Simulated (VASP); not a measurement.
# Si30B (a cell with a defect) in VASP: a series of runs

The runs below take Si30B (a cell with a defect) through electric field gradients, with PBE.

All numbers are computed with VASP 6.6.1; they aren't measurements. Logs are shortened: lines on timing, memory, paths and dates and some standing lists are left out, and cuts for length are marked.

### 1 The cell of the first run

The cell holds a defect, 31 atoms: a = 9.474 Å, b = 9.474 Å, c = 9.474 Å, α = 109.47°, β = 109.47°, γ = 109.47°.

### 2 Electric field gradients, PBE, collinear spin

INCAR reads:

```
SYSTEM = Si30B
  ALGO = Normal
  EDIFF = 1E-8
  ENCUT = 420
  GGA = PE
  GGA_COMPAT = .FALSE.
  ISIF = 2
  ISMEAR = 0
  ISPIN = 2
  LASPH = .TRUE.
  LCHARG = .FALSE.
  LEFG = .TRUE.
  LORBIT = 11
  LREAL = .FALSE.
  LWAVE = .FALSE.
  MAGMOM = 0.01 0.01 0 0 0.01 0.01 0.01 0.01 0 0 0.01 0.01 0 0.01 0 0.01 0.1 0.01 0 0.01 0.01 0.1 0.1 0.01 0.01 0.01 0.01 0 0 0.01 -0.01
  NBANDS = 86
  NELM = 200
  NUPDOWN = 1.0
  PREC = Accurate
  SIGMA = 0.01
```

KPOINTS reads:

```
Automatic mesh
0
Gamma
  1 1 1
  0.25 0.25 0.25
```

POSCAR reads:

```
Si30B
1.0
   -5.4700139511      5.4700139511      5.4700139511
    5.4700139511     -5.4700139511      5.4700139511
    5.4700139511      5.4700139511     -5.4700139511
Si B
30 1
Direct
    0.0000000000      0.0000000000      0.2500000000
    0.0000000000      0.2500000000      0.0000000000
    0.0000000000      0.5000000000      0.7500000000
    0.0000000000      0.7500000000      0.5000000000
    0.2500000000      0.0000000000      0.0000000000
    0.2500000000      0.2500000000      0.7500000000
    0.2500000000      0.7500000000      0.2500000000
    0.5000000000      0.0000000000      0.7500000000
    0.5000000000      0.2500000000      0.5000000000
    0.5000000000      0.5000000000      0.2500000000
    0.5000000000      0.7500000000      0.0000000000
    0.7500000000      0.0000000000      0.5000000000
    0.7500000000      0.2500000000      0.2500000000
    0.7500000000      0.5000000000      0.0000000000
    0.7500000000      0.7500000000      0.7500000000
    0.0000000000      0.0000000000      0.5000000000
    0.0000000000      0.2500000000      0.2500000000
    0.0000000000      0.5000000000      0.0000000000
    0.0000000000      0.7500000000      0.7500000000
    0.2500000000      0.0000000000      0.2500000000
    0.2500000000      0.2500000000      0.0000000000
    0.2500000000      0.5000000000      0.7500000000
    0.2500000000      0.7500000000      0.5000000000
    0.5000000000      0.0000000000      0.0000000000
    0.5000000000      0.2500000000      0.7500000000
    0.5000000000      0.7500000000      0.2500000000
    0.7500000000      0.0000000000      0.7500000000
    0.7500000000      0.2500000000      0.5000000000
    0.7500000000      0.5000000000      0.2500000000
    0.7500000000      0.7500000000      0.0000000000
    0.5000000000      0.5000000000      0.5000000000
```

Potentials or basis: VASP PAW PBE potentials, release 64 (Si, B).

Launch:

```sh
$ cat potpaw_PBE.64/Si/POTCAR potpaw_PBE.64/B/POTCAR > POTCAR
$ mpirun -np 1 vasp_std > vasp.out
```

OUTCAR:

```text
SYSTEM = Si30B
   EDIFF = 1E-8
   ENCUT = 420
   GGA = PE
   ISIF = 2
   ISMEAR = 0
   ISPIN = 2
   LASPH = .TRUE.
   LORBIT = 11
   LREAL = .FALSE.
   NELM = 200
   NUPDOWN = 1.0
   PREC = Accurate

 ion  position               nearest neighbor table
   1  0.000  0.000  0.250-  16 2.37  17 2.37  20 2.37  30 2.37
   2  0.000  0.250  0.000-  17 2.37  18 2.37  21 2.37  27 2.37
   3  0.000  0.500  0.750-  18 2.37  19 2.37  22 2.37  28 2.37
   4  0.000  0.750  0.500-  16 2.37  19 2.37  23 2.37  29 2.37
   5  0.250  0.000  0.000-  19 2.37  20 2.37  21 2.37  24 2.37
   6  0.250  0.250  0.750-  16 2.37  21 2.37  22 2.37  25 2.37
[... 8 lines left out ...]
  15  0.750  0.750  0.750-  19 2.37  27 2.37  30 2.37  31 2.37
  16  0.000  0.000  0.500-   1 2.37   4 2.37   6 2.37  12 2.37
  17  0.000  0.250  0.250-   1 2.37   2 2.37  13 2.37
  18  0.000  0.500  0.000-   2 2.37   3 2.37   7 2.37  14 2.37
  19  0.000  0.750  0.750-   3 2.37   4 2.37   5 2.37  15 2.37
  20  0.250  0.000  0.250-   1 2.37   5 2.37   7 2.37   9 2.37
  21  0.250  0.250  0.000-   2 2.37   5 2.37   6 2.37  10 2.37
  22  0.250  0.500  0.750-   3 2.37   6 2.37  11 2.37
  23  0.250  0.750  0.500-   4 2.37   7 2.37   8 2.37
  24  0.500  0.000  0.000-   5 2.37   8 2.37  11 2.37  13 2.37
  25  0.500  0.250  0.750-   6 2.37   8 2.37   9 2.37  14 2.37
  26  0.500  0.750  0.250-   7 2.37  10 2.37  11 2.37  12 2.37
  27  0.750  0.000  0.750-   2 2.37   8 2.37  12 2.37  15 2.37
  28  0.750  0.250  0.500-   3 2.37   9 2.37  12 2.37  13 2.37
  29  0.750  0.500  0.250-   4 2.37  10 2.37  13 2.37  14 2.37
  30  0.750  0.750  0.000-   1 2.37  11 2.37  14 2.37  15 2.37
  31  0.500  0.500  0.500-   9 2.37  10 2.37  15 2.37

  LATTYP: Found a body centered cubic cell.
 ALAT       =    10.9400279022

  Lattice vectors:

 A1 = (  -5.4700139511,   5.4700139511,   5.4700139511)
 A2 = (   5.4700139511,  -5.4700139511,   5.4700139511)
 A3 = (   5.4700139511,   5.4700139511,  -5.4700139511)

Analysis of symmetry for initial positions (statically):
=====================================================================
 Subroutine PRICEL returns:
 Original cell was already a primitive cell.

 Routine SETGRP: Setting up the symmetry group for a
 body centered cubic supercell.

 Subroutine GETGRP returns: Found  6 space group operations
 (whereof  2 operations were pure point group operations)
 out of a pool of 48 trial point group operations.

The static configuration has the point symmetry C_1h.
 The point group associated with its full space group is C_3v.

[... 397 lines left out ...]
      1.36750      1.36750     -1.36750         0.113575      0.100426      0.096053
      1.36750     -1.36750      1.36750         0.113575      0.096053      0.100426
      6.83752      1.36750     -1.36750        -0.136570     -0.064822      0.136570
      6.83752     -1.36750      1.36750        -0.136570      0.136570     -0.064822
     -1.36750      1.36750      1.36750        -0.003102     -0.017968     -0.017968
      4.10251      4.10251     -1.36750        -0.100426     -0.113575      0.096053
[... 23 lines left out ...]
      0.00000      0.00000      8.20502        -0.030556     -0.147259      0.052639
      2.73501      2.73501      2.73501        -1.498368      1.498368      1.498368
 -----------------------------------------------------------------------------------
    total drift:                               -0.000024      0.000025      0.000025

  FREE ENERGIE OF THE ION-ELECTRON SYSTEM (eV)
  ---------------------------------------------------
  free  energy   TOTEN  =      -161.8570520647 eV

  energy  without entropy=     -161.8514101689  energy(sigma->0) =     -161.85423112

 Electric field gradients (V/A^2)
---------------------------------------------------------------------
 ion       V_xx      V_yy      V_zz      V_xy      V_xz      V_yz
---------------------------------------------------------------------
   1       3.517    -6.587     3.070     0.715     7.198    -0.070
   2       3.517     3.070    -6.587     7.198     0.715    -0.070
   3       3.533    -7.066     3.533     0.748    -8.123    -0.748
   4       3.533     3.533    -7.066    -8.123     0.748    -0.748
   5     -10.214     5.107     5.107     0.558     0.558     1.952
   6      -6.587     3.517     3.070     0.715     0.070    -7.198
[... 23 lines left out ...]
  30       2.746    -4.483     1.737     0.752     8.785     3.993
  31      -0.000     0.000     0.000   -15.694   -15.694    15.695
---------------------------------------------------------------------

 Electric field gradients after diagonalization (V/A^2)
 (convention: |V_zz| > |V_xx| > |V_yy|)
----------------------------------------------------------------------
 ion       V_xx      V_yy      V_zz     asymmetry (V_yy - V_xx)/ V_zz
----------------------------------------------------------------------
   1      -6.706    -3.801    10.507       0.277
   2      -6.706    -3.801    10.507       0.277
   3      -7.125    -4.590    11.715       0.216
   4      -7.125    -4.590    11.715       0.216
   5       7.095     3.155   -10.250       0.384
   6      -6.706    -3.802    10.508       0.276
[... 23 lines left out ...]
  30      -8.304    -3.417    11.721       0.417
  31     -15.695   -15.694    31.389       0.000
----------------------------------------------------------------------

           NMR quadrupolar parameters

 Cq : quadrupolar parameter    Cq=e*Q*V_zz/h
 eta: asymmetry parameters     (V_yy - V_xx)/ V_zz
 Q  : nuclear electric quadrupole moment in mb (millibarn)
----------------------------------------------------------------------
 ion       Cq(MHz)       eta       Q (mb)
----------------------------------------------------------------------
   1       0.025       0.277       1.000
   2       0.025       0.277       1.000
   3       0.028       0.216       1.000
   4       0.028       0.216       1.000
   5      -0.025       0.384       1.000
   6       0.025       0.276       1.000
[... 23 lines left out ...]
  30       0.028       0.417       1.000
  31       0.076       0.000       1.000
----------------------------------------------------------------------

 total charge

# of ion       s       p       d       tot
------------------------------------------
    1        0.743   0.933   0.000   1.676
    2        0.743   0.933   0.000   1.676
    3        0.743   0.933   0.000   1.676
    4        0.743   0.933   0.000   1.676
    5        0.744   0.935   0.000   1.679
    6        0.743   0.933   0.000   1.676
[... 23 lines left out ...]
   30        0.744   0.934   0.000   1.679
   31        0.694   0.750   0.000   1.443
--------------------------------------------------
tot         23.129  28.352   0.000  51.480

 magnetization (x)

# of ion       s       p       d       tot
------------------------------------------
    1       -0.000   0.004   0.000   0.004
    2       -0.000   0.004   0.000   0.004
    3       -0.000   0.001   0.000   0.001
    4       -0.000   0.001   0.000   0.001
    5        0.002   0.008   0.000   0.011
    6       -0.000   0.004   0.000   0.004
[... 23 lines left out ...]
   30        0.001   0.007   0.000   0.008
   31       -0.003  -0.007   0.000  -0.010
--------------------------------------------------
tot          0.068   0.323   0.000   0.391
```

OSZICAR:

```text
N       E                     dE             d eps       ncg     rms          rms(c)
DAV:   1     0.270230714543E+03    0.27023E+03   -0.40767E+04   344   0.989E+02
DAV:   2    -0.136412674996E+03   -0.40664E+03   -0.38214E+03   412   0.162E+02
[... 12 lines left out ...]
DAV:  15    -0.161857051234E+03   -0.88731E-06   -0.16693E-06   408   0.379E-03    0.242E-03
DAV:  16    -0.161857051864E+03   -0.62972E-06   -0.33163E-07   408   0.165E-03    0.121E-03
DAV:  17    -0.161857052166E+03   -0.30224E-06   -0.96089E-08   384   0.868E-04    0.533E-04
DAV:  18    -0.161857052100E+03    0.66293E-07   -0.20004E-08   320   0.419E-04    0.248E-04
DAV:  19    -0.161857052069E+03    0.31493E-07   -0.67662E-09   216   0.261E-04    0.107E-04
DAV:  20    -0.161857052065E+03    0.38608E-08   -0.93204E-10   208   0.103E-04
   1 F= -.16185705E+03 E0= -.16185423E+03  d E =-.564190E-02  mag=     1.0000
```

stdout:

```text
POSCAR found type information on POSCAR SiB
 POSCAR found :  2 types and      31 ions
 scaLAPACK will be used
 -----------------------------------------------------------------------------
|                                                                             |
[... 17 lines left out ...]
     0.0000353    -0.0256966     0.0146219    -0.1449680    -0.4000282    -0.2762621
     0.0000487    -0.0256966     0.0146219    -0.1449680    -0.4000282    -0.2762621
     0.0000670    -0.0256966     0.0146219    -0.1449680    -0.4000282    -0.2762621
     0.0000923    -0.0256966     0.0146219    -0.1449680    -0.4000282    -0.2762621
[... 106 lines left out ...]
     0.0000353    -0.6694499    -7.4807021    -2.7991016    -0.6694499     4.8481861
     0.0000487    -0.6694491    -7.4806940    -2.7990985    -0.6694491     4.8481809
     0.0000670    -0.6694479    -7.4806805    -2.7990935    -0.6694479     4.8481721
     0.0000923    -0.669
```

It took 3.2 min on 1 thread of Intel Xeon Platinum 8375C at 2.90GHz (Ice Lake), shared host; peak memory 0.77 GiB.

What came out:

```yaml
Free_energy: -161.8571 eV
Pressure: -1.6 GPa
Largest_force: 2.595 eV/Å
Net_moment: 1.00 μB per cell
Site_moments: Si +0.00, +0.01, +0.09 (each value once); B -0.01 μB
Largest_electric_field_gradient_by_atom: Si +10.5, +11.7, -10.2, +17.7, +10.6, +49.0, +9.1 (each value once); B +31.4 V/Å²
Valence_electrons_inside_the_program's_atomic_spheres: Si 1.68, 1.63, 1.62 (each value once); B 1.44
```

Forces in eV/Å, atoms in the order of the input:
```
Si   0.114  0.100  0.096
Si   0.114  0.096  0.100
Si  -0.137 -0.065  0.137
Si  -0.137  0.137 -0.065
Si  -0.003 -0.018 -0.018
Si  -0.100 -0.114  0.096
Si  -0.100  0.096 -0.114
Si  -0.096  0.100 -0.114
Si   1.272 -1.272  0.733
Si   1.272  0.733 -1.272
Si  -0.096 -0.114  0.100
Si   0.018 -0.018  0.003
Si   0.065  0.137  0.137
Si   0.018  0.003 -0.018
Si  -0.733 -1.272 -1.272
Si   0.027 -0.027  0.134
Si  -0.008 -0.012 -0.012
Si   0.027  0.134 -0.027
Si  -0.131 -0.047 -0.047
Si   0.147  0.053  0.031
Si   0.147  0.031  0.053
Si   0.012  0.008 -0.012
Si   0.012 -0.012  0.008
Si  -0.134 -0.027 -0.027
Si  -0.053 -0.147  0.031
Si  -0.053  0.031 -0.147
Si  -0.031  0.053 -0.147
Si   0.047 -0.047  0.131
Si   0.047  0.131 -0.047
Si  -0.031 -0.147  0.053
B   -1.498  1.498  1.498
```

Stress tensor (GPa, compression positive):
```
-1.65 -0.16 -0.16
-0.16 -1.65  0.16
-0.16  0.16 -1.65
```

Electric field gradients, principal values (V/Å²):
```tsv
atom	least	middle	greatest (by size)
1 Si	-3.801	-6.706	10.507
2 Si	-3.801	-6.706	10.507
3 Si	-4.590	-7.125	11.715
4 Si	-4.590	-7.125	11.715
5 Si	3.155	7.095	-10.250
6 Si	-3.802	-6.706	10.508
7 Si	-3.802	-6.706	10.508
8 Si	-3.801	-6.706	10.507
9 Si	-8.416	-9.332	17.748
10 Si	-8.416	-9.332	17.748
11 Si	-3.801	-6.706	10.507
12 Si	3.154	7.095	-10.250
13 Si	-4.589	-7.125	11.715
14 Si	3.154	7.095	-10.250
15 Si	-8.415	-9.332	17.747
16 Si	-4.789	-5.857	10.646
17 Si	-24.251	-24.781	49.033
18 Si	-4.789	-5.857	10.646
19 Si	-3.792	-5.324	9.116
20 Si	-3.417	-8.305	11.722
21 Si	-3.417	-8.305	11.722
22 Si	-24.252	-24.782	49.034
23 Si	-24.252	-24.782	49.034
24 Si	-4.789	-5.857	10.645
25 Si	-3.417	-8.304	11.722
26 Si	-3.417	-8.304	11.722
27 Si	-3.417	-8.304	11.721
28 Si	-3.792	-5.324	9.116
29 Si	-3.792	-5.324	9.116
30 Si	-3.417	-8.304	11.721
31 B	-15.694	-15.695	31.389
```

Caveat: the k points lie up to 0.81 Å⁻¹ apart, too coarse for converged energies, forces and pressures; without QUAD_EFG the Cq values of the log hold for a quadrupole moment of 1 mb, not for the nuclei; the total moment is fixed, so each spin has its own Fermi level and the state may be an excited one.

[end of part 1 of 2]
